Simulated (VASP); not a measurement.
Here is a VASP 6.6.1 calculation.

INCAR

```
ALGO = Normal
EDIFF = 1E-7
EDIFFG = -0.005
ENCUT = 600
GGA = CA
IBRION = 2
ISIF = 3
ISMEAR = 0
KPAR = 4
LASPH = T
LATTICE_CONSTRAINTS = .TRUE. .TRUE. .FALSE.
LCHARG = F
LREAL = F
LWAVE = F
NELM = 80
NSW = 90
PREC = Accurate
SIGMA = 0.03
```

File KPOINTS:

```
k-points
0
Gamma
  10 8 1
```

File POSCAR:

```
P                                       
1.0
    3.2854428861      0.0000000000      0.0000000000
   -0.0000000000      4.2489092029      0.0000000000
    0.0000000000      0.0000000000     25.3727681600
  P             
     8
Direct
     0.0000000000000000    0.5773185131935848    0.3584000719143956
     0.5000000000000000    0.9226814868064152    0.3584000719143956
     0.5000000000000000    0.0762391445431528    0.4425795873938793
     0.0000000000000000    0.4237608554568473    0.4425795873938793
     0.5000000000000000    0.5762391445431529    0.5574204126061206
     0.0000000000000000    0.9237608554568471    0.5574204126061206
     0.0000000000000000    0.0773185131935848    0.6415999280856044
     0.5000000000000000    0.4226814868064153    0.6415999280856044
```

Potentials or basis: VASP PAW LDA potentials, release 64 (P).

Launch:

```sh
$ cat potpaw_LDA.64/P/POTCAR > POTCAR
$ mpirun -np 4 vasp_std > vasp.out
```

Problem. What does it give for the band gap on the k mesh?

Solution. 0.11 eV, direct.

Forces in eV/Å, atoms in the order of the input:
```
P    0.000 -0.002 -0.001
P    0.000  0.002 -0.001
P    0.000 -0.005  0.000
P    0.000  0.005  0.000
P    0.000 -0.005  0.000
P    0.000  0.005  0.000
P    0.000 -0.002  0.001
P    0.000  0.002  0.001
```

Caveat: the relaxation stopped at its first step, so nothing moved. LDA gaps usually lie below the measured ones, often by a third to a half.

The LDA cell relaxation behind this (8 atoms in its input) needed 1.7 min of wall time on 4 MPI ranks of Intel Xeon 6975P-C (Granite Rapids). The host was shared with other jobs, which can slow a run.
